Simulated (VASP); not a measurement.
# TlS (Pm-3m) in VASP: a series of runs

TlS is run at these levels: PBEsol+D4; tasks: single point.

All numbers are computed with VASP 6.6.1; they aren't measurements. Logs are shortened: lines on timing, memory, paths and dates and some standing lists are left out, and cuts for length are marked.

## Step 1: The cell of the first run

The structure is cubic, space group Pm-3m (No. 221). Conventional cell: a = 3.205 Å, b = 3.205 Å, c = 3.205 Å, α = 90.00°, β = 90.00°, γ = 90.00°. Tl (site symmetry m-3m) has 8 S at 2.78 Å and 6 Tl at 3.20 Å within 3.7 Å. S (site symmetry m-3m) has 8 Tl at 2.78 Å and 6 S at 3.20 Å within 3.7 Å.

## Step 2: Single point, PBEsol+D4

The input, INCAR:

```
ALGO = Normal
EDIFF = 1E-6
ENCUT = 500
GGA = PS
GGA_COMPAT = False
ISIF = 2
ISMEAR = -1
IVDW = 13
LASPH = True
LCHARG = False
LREAL = False
LWAVE = False
NBANDS = 16
NELM = 120
PREC = Accurate
SIGMA = 0.1
```

The input, KPOINTS:

```
k-points
0
Gamma
  7 7 7
```

The input, POSCAR:

```
TlS
1.0
    3.2049988788      0.0000000000      0.0000000000
    0.0000000000      3.2049988788      0.0000000000
    0.0000000000      0.0000000000      3.2049988788
Tl S
1 1
Direct
    0.5000000000      0.5000000000      0.5000000000
    0.0000000000      0.0000000000      0.0000000000
```

Potentials or basis: VASP PAW PBE potentials, release 64 (Tl_d, S).

Command:

```
$ cat potpaw_PBE.64/Tl_d/POTCAR potpaw_PBE.64/S/POTCAR > POTCAR
$ mpirun -np 1 vasp_std > vasp.out
```

OUTCAR:

```text
EDIFF = 1E-6
   ENCUT = 500
   GGA = PS
   ISIF = 2
   ISMEAR = -1
   IVDW = 13
   LASPH = True
   LREAL = False
   NELM = 120
   PREC = Accurate

 ion  position               nearest neighbor table
   1  0.500  0.500  0.500-   2 2.78   2 2.78   2 2.78   2 2.78   2 2.78   2 2.78   2 2.78   2 2.78

   2  0.000  0.000  0.000-   1 2.78   1 2.78   1 2.78   1 2.78   1 2.78   1 2.78   1 2.78   1 2.78

  LATTYP: Found a simple cubic cell.
 ALAT       =     3.2049988788

  Lattice vectors:

 A1 = (   3.2049988788,   0.0000000000,   0.0000000000)
 A2 = (   0.0000000000,   3.2049988788,   0.0000000000)
 A3 = (   0.0000000000,   0.0000000000,   3.2049988788)

Analysis of symmetry for initial positions (statically):
=====================================================================
 Subroutine PRICEL returns:
 Original cell was already a primitive cell.

 Routine SETGRP: Setting up the symmetry group for a
 simple cubic supercell.

 Subroutine GETGRP returns: Found 48 space group operations
 (whereof 48 operations were pure point group operations)
 out of a pool of 48 trial point group operations.

The static configuration has the point symmetry O_h .

Analysis of symmetry for dynamics (positions and initial velocities):
=====================================================================
 Subroutine PRICEL returns:
 Original cell was already a primitive cell.

 Routine SETGRP: Setting up the symmetry group for a
 simple cubic supercell.

 Subroutine GETGRP returns: Found 48 space group operations
 (whereof 48 operations were pure point group operations)
 out of a pool of 48 trial point group operations.

The dynamic configuration has the point symmetry O_h .

 Subroutine INISYM returns: Found 48 space group operations
 (whereof 48 operations are pure point group operations),
 and found     1 'primitive' translations

----------------------------------------------------------------------------------------

                                     Primitive cell

  volume of cell :      32.9218

  direct lattice vectors                    reciprocal lattice vectors
     3.204998879  0.000000000  0.000000000     0.312012590  0.000000000  0.000000000
     0.000000000  3.204998879  0.000000000     0.000000000  0.312012590  0.000000000
     0.000000000  0.000000000  3.204998879     0.000000000  0.000000000  0.312012590

  length of vectors
     3.204998879  3.204998879  3.204998879     0.312012590  0.312012590  0.312012590

  position of ions in fractional coordinates (direct lattice)
     0.500000000  0.500000000  0.500000000
     0.000000000  0.000000000  0.000000000
[... 73 lines left out ...]
   LREAL  =      F    real-space projection
   EDIFFG = 0.1E-04   stopping-criterion for IOM
   NSW    =      0    number of steps for IOM
   IBRION =     -1    ionic relax: 0-MD 1-quasi-New 2-CG
   NFREE  =      0    steps in history (QN), initial steepest desc. (CG)
   ISIF   =      2    stress and relaxation
   ISYM   =      2    0-nonsym 1-usesym 2-fastsym
   POTIM  = 0.5000    time-step for ionic-motion
   TEBEG  =    0.0;   TEEND  =   0.0 temperature during run
   PSTRESS=    0.0 pullay stress
   NELECT =      19.0000    total number of electrons
   NUPDOWN=      -1.0000    fix difference up-down
   EMIN   =  10.00;   EMAX   =-10.00  energy-range for DOS
   EFERMI =   0.00;   METHOD = LEGACY
   ISMEAR =    -1;   SIGMA  =   0.10  broadening in eV -4-tet -1-fermi 0-gaus
   EFERMI_NEDOS =   21; number of points for ismear=-14 and -15
   IALGO  =     38    algorithm
   IMIX   =      4    mixing-type and parameters
     AMIX     =   0.40;   BMIX     =  1.00
     AMIX_MAG =   1.60;   BMIX_MAG =  1.00
  volume/ion in A,a.u.               =      16.46       111.08
  Fermi-wavevector in a.u.,A,eV,Ry     =   1.363007  2.575710 25.276749  1.857789
  Thomas-Fermi vector in A             =   2.489447
   LORBIT       =      0    0 simple, 1 ext, 2 COOP (PROOUT), +10 PAW based schemes
   GGA     = PS    functional components
   LHFCALC =     F    Hartree Fock is set to
   AEXX    =    0.0000 exact exchange contribution
   IVDW    =    13    specifies the selected vdW correction
   LEPSILON=     F    determine dielectric tensor
   LRPA    =     F    only Hartree local field effects (RPA)
 non-spin polarized calculation
  energy-cutoff  :      500.00
  volume of cell :       32.92
 maximum number of plane-waves:       861
 NGX is ok and might be reduce to    24
   NGX = 11   NGY = 11   NGZ = 11

 number of electron      19.0000011 magnetization

 Free energy of the ion-electron system (eV)
  ---------------------------------------------------
  ext. energy  EPLUGINS =         0.00000000
  ---------------------------------------------------
  free energy    TOTEN  =        -6.25388120 eV

  energy without entropy =       -6.24417095  energy(sigma->0) =       -6.24902607

 E-fermi :  10.2258     XC(G=0): -12.2337

 val. band max:        9.9069086551   @ k =   0.4286   0.0000   0.0000
 cond. band min:      10.3173963646   @ k =   0.2857   0.2857   0.2857
 fundamental gap:      0.4104877095
 Fermi energy:        10.2257500716

 k-point     1 :       0.0000    0.0000    0.0000
  band No.  band energies     occupation
      1      -5.5908      2.00000
      2      -1.8215      2.00000
      3      -1.8215      2.00000
      4      -0.7821      2.00000
      5      -0.7821      2.00000
      6      -0.7821      2.00000
[... 357 lines left out ...]
      3      -1.8725      2.00000
      4      -0.6310      2.00000
      5      -0.4828      2.00000
      6      -0.4828      2.00000
[... 8 lines left out ...]
     15      26.6532      0.00000
     16      27.8861      0.00000

------------------------ aborting loop because EDIFF is reached ----------------------------------------

  DFT-D4 for vdW energy calculation

  Edisp (eV):   -0.60685

  FORCE on cell =-STRESS in cart. coord.  units (eV):
  Direction    XX          YY          ZZ          XY          YZ          ZX
  --------------------------------------------------------------------------------------
  -------------------------------------------------------------------------------------
  Total       6.17076     6.17076     6.17076     0.00000     0.00000    -0.00000
  in kB     300.30722   300.30722   300.30722     0.00000     0.00000    -0.00000
  external pressure =      300.31 kB  Pullay stress =        0.00 kB

 VOLUME and BASIS-vectors are now :
 -----------------------------------------------------------------------------
  energy-cutoff  :      500.00
  volume of cell :       32.92
      direct lattice vectors                 reciprocal lattice vectors
     3.204998879  0.000000000  0.000000000     0.312012590  0.000000000  0.000000000
     0.000000000  3.204998879  0.000000000     0.000000000  0.312012590  0.000000000
     0.000000000  0.000000000  3.204998879     0.000000000  0.000000000  0.312012590

 POSITION                                       TOTAL-FORCE (eV/Angst)
 -----------------------------------------------------------------------------------
      1.60250      1.60250      1.60250         0.000000      0.000000      0.000000
      0.00000      0.00000      0.00000         0.000000      0.000000      0.000000
 -----------------------------------------------------------------------------------
    total drift:                                0.000000     -0.000000     -0.000000

  FREE ENERGIE OF THE ION-ELECTRON SYSTEM (eV)
  ---------------------------------------------------
  free  energy   TOTEN  =        -6.8607322522 eV

  energy  without entropy=       -6.8510219961  energy(sigma->0) =       -6.85587712
```

OSZICAR:

```text
N       E                     dE             d eps       ncg     rms          rms(c)
DAV:   1     0.843566545195E+02    0.84357E+02   -0.92904E+03   640   0.105E+03
DAV:   2    -0.488684447657E+01   -0.89243E+02   -0.86301E+02   848   0.242E+02
DAV:   3    -0.660276258531E+01   -0.17159E+01   -0.17145E+01   720   0.299E+01
DAV:   4    -0.660888893060E+01   -0.61263E-02   -0.61261E-02   888   0.223E+00
DAV:   5    -0.660893597148E+01   -0.47041E-04   -0.47040E-04   752   0.182E-01    0.134E+01
DAV:   6    -0.627899602061E+01    0.32994E+00   -0.48157E-01   736   0.755E+00    0.948E+00
DAV:   7    -0.625929951568E+01    0.19697E-01   -0.16041E-01   784   0.341E+00    0.282E+00
DAV:   8    -0.625405260330E+01    0.52469E-02   -0.30676E-02   696   0.167E+00    0.259E-01
DAV:   9    -0.625389033596E+01    0.16227E-03   -0.18956E-03   704   0.404E-01    0.642E-02
DAV:  10    -0.625388707702E+01    0.32589E-05   -0.13832E-04   856   0.113E-01    0.266E-02
DAV:  11    -0.625388134032E+01    0.57367E-05   -0.16156E-05   720   0.362E-02    0.771E-03
DAV:  12    -0.625388120252E+01    0.13779E-06   -0.18675E-06   624   0.110E-02
   1 F= -.68607323E+01 E0= -.68558771E+01  d E =-.971026E-02
```

Wall time 3.5 s (1 thread of Intel Xeon 6975P-C (Granite Rapids), shared host); peak memory 0.14 GiB.

Results:

| Property | Result |
| --- | --- |
| Free energy | -6.8607 eV |
| Pressure | 30.0 GPa |
| Dispersion energy per atom | -0.303 eV |

Levels at points of the mesh, in eV from the Fermi level:
| k point | band 6 | band 7 | band 8 | band 9 | band 10 | band 11 | band 12 | band 13 |
| --- | --- | --- | --- | --- | --- | --- | --- | --- |
| (0.00, 0.00, 0.00) | -11.01 | -3.25 | -2.23 | -2.23 | -2.23 | 6.10 | 6.10 | 12.01 |

Caveat: the PAW data sets were made with another functional, which shifts forces and pressure a little; spin-orbit coupling is left out, which moves the levels of the heavy elements; pairwise dispersion overbinds metals, which lowers pressure and volume.

## Step 3: Single point, PBEsol+D4

This run uses another cell than the first one, of 15.72 Å³/atom, 0.955 times its volume.

The input, INCAR:

```
PREC = Accurate
ENCUT = 500
EDIFF = 1E-6
ISMEAR = -1
SIGMA = 0.1
LREAL = F
LASPH = T
NELM = 120
ALGO = Normal
ISIF = 2
LWAVE = F
LCHARG = F
GGA = PS
IVDW = 13
NBANDS = 16
GGA_COMPAT = F
```

The input, KPOINTS:

```
regular mesh
0
Gamma
  7 7 7
```

The input, POSCAR:

```
TlS
1.0
    3.1558858828      0.0000000000      0.0000000000
    0.0000000000      3.1558858828      0.0000000000
    0.0000000000      0.0000000000      3.1558858828
Tl S
1 1
Direct
    0.5000000000      0.5000000000      0.5000000000
    0.0000000000      0.0000000000      0.0000000000
```

Potentials or basis: VASP PAW PBE potentials, release 64 (Tl_d, S).

Command:

```
$ cat potpaw_PBE.64/Tl_d/POTCAR potpaw_PBE.64/S/POTCAR > POTCAR
$ mpirun -np 1 vasp_std > vasp.out
```

OUTCAR:

```text
PREC = Accurate
   ENCUT = 500
   EDIFF = 1E-6
   ISMEAR = -1
   LREAL = F
   LASPH = T
   NELM = 120
   ISIF = 2
   GGA = PS
   IVDW = 13

 ion  position               nearest neighbor table
   1  0.500  0.500  0.500-   2 2.73   2 2.73   2 2.73   2 2.73   2 2.73   2 2.73   2 2.73   2 2.73

   2  0.000  0.000  0.000-   1 2.73   1 2.73   1 2.73   1 2.73   1 2.73   1 2.73   1 2.73   1 2.73

  LATTYP: Found a simple cubic cell.
 ALAT       =     3.1558858828

  Lattice vectors:

 A1 = (   3.1558858828,   0.0000000000,   0.0000000000)
 A2 = (   0.0000000000,   3.1558858828,   0.0000000000)
[... 559 lines left out ...]

  DFT-D4 for vdW energy calculation

  Edisp (eV):   -0.63385

  FORCE on cell =-STRESS in cart. coord.  units (eV):
  Direction    XX          YY          ZZ          XY          YZ          ZX
  --------------------------------------------------------------------------------------
  -------------------------------------------------------------------------------------
  Total       7.86185     7.86185     7.86185    -0.00000    -0.00000     0.00000
  in kB     400.74834   400.74834   400.74834    -0.00000    -0.00000     0.00000
  external pressure =      400.75 kB  Pullay stress =        0.00 kB

 VOLUME and BASIS-vectors are now :
 -----------------------------------------------------------------------------
  energy-cutoff  :      500.00
  volume of cell :       31.43
      direct lattice vectors                 reciprocal lattice vectors
     3.155885883  0.000000000  0.000000000     0.316868238  0.000000000  0.000000000
     0.000000000  3.155885883  0.000000000     0.000000000  0.316868238  0.000000000
     0.000000000  0.000000000  3.155885883     0.000000000  0.000000000  0.316868238

 POSITION                                       TOTAL-FORCE (eV/Angst)
 -----------------------------------------------------------------------------------
      1.57794      1.57794      1.57794         0.000000      0.000000      0.000000
      0.00000      0.00000      0.00000         0.000000      0.000000      0.000000
 -----------------------------------------------------------------------------------
    total drift:                                0.000000     -0.000000     -0.000000

  FREE ENERGIE OF THE ION-ELECTRON SYSTEM (eV)
  ---------------------------------------------------
  free  energy   TOTEN  =        -6.5354361044 eV

  energy  without entropy=       -6.5260079109  energy(sigma->0) =       -6.53072201
```

stdout:

```text
POSCAR found type information on POSCAR TlS
 POSCAR found :  2 types and       2 ions
 scaLAPACK will be used
 -----------------------------------------------------------------------------
|                                                                             |
|                                                                             |
|     You enforced a specific xc type in the INCAR file but a different       |
|     I HOPE YOU KNOW WHAT YOU ARE DOING!                                     |
|                                                                             |
 -----------------------------------------------------------------------------

 LDA part: xc-table for (Slater+PW92), standard interpolation
 POSCAR, INCAR and KPOINTS ok, starting setup
 FFT: planning ... GRIDC
 FFT: planning ... GRID_SOFT
 FFT: planning ... GRID
 WAVECAR not read
 entering main loop
```

It took 3.5 s on 1 thread of Intel Xeon 6975P-C (Granite Rapids), shared host; peak memory 0.14 GiB.

Results:

```
Free energy                : -6.5354 eV
Pressure                   : 40.1 GPa
Dispersion energy per atom : -0.317 eV
```

Levels at points of the mesh, in eV from the Fermi level:
```csv
k point,band 5,band 6,band 7,band 8,band 9,band 10,band 11,band 12,band 13,band 14
"(0.00, 0.00, 0.00)",-11.14,-11.14,-3.03,-2.40,-2.40,-2.40,6.02,6.02,12.50,12.50
```

Caveat: the PAW data sets were made with another functional, which shifts forces and pressure a little; spin-orbit coupling is left out, which moves the levels of the heavy elements; pairwise dispersion overbinds metals, which lowers pressure and volume.
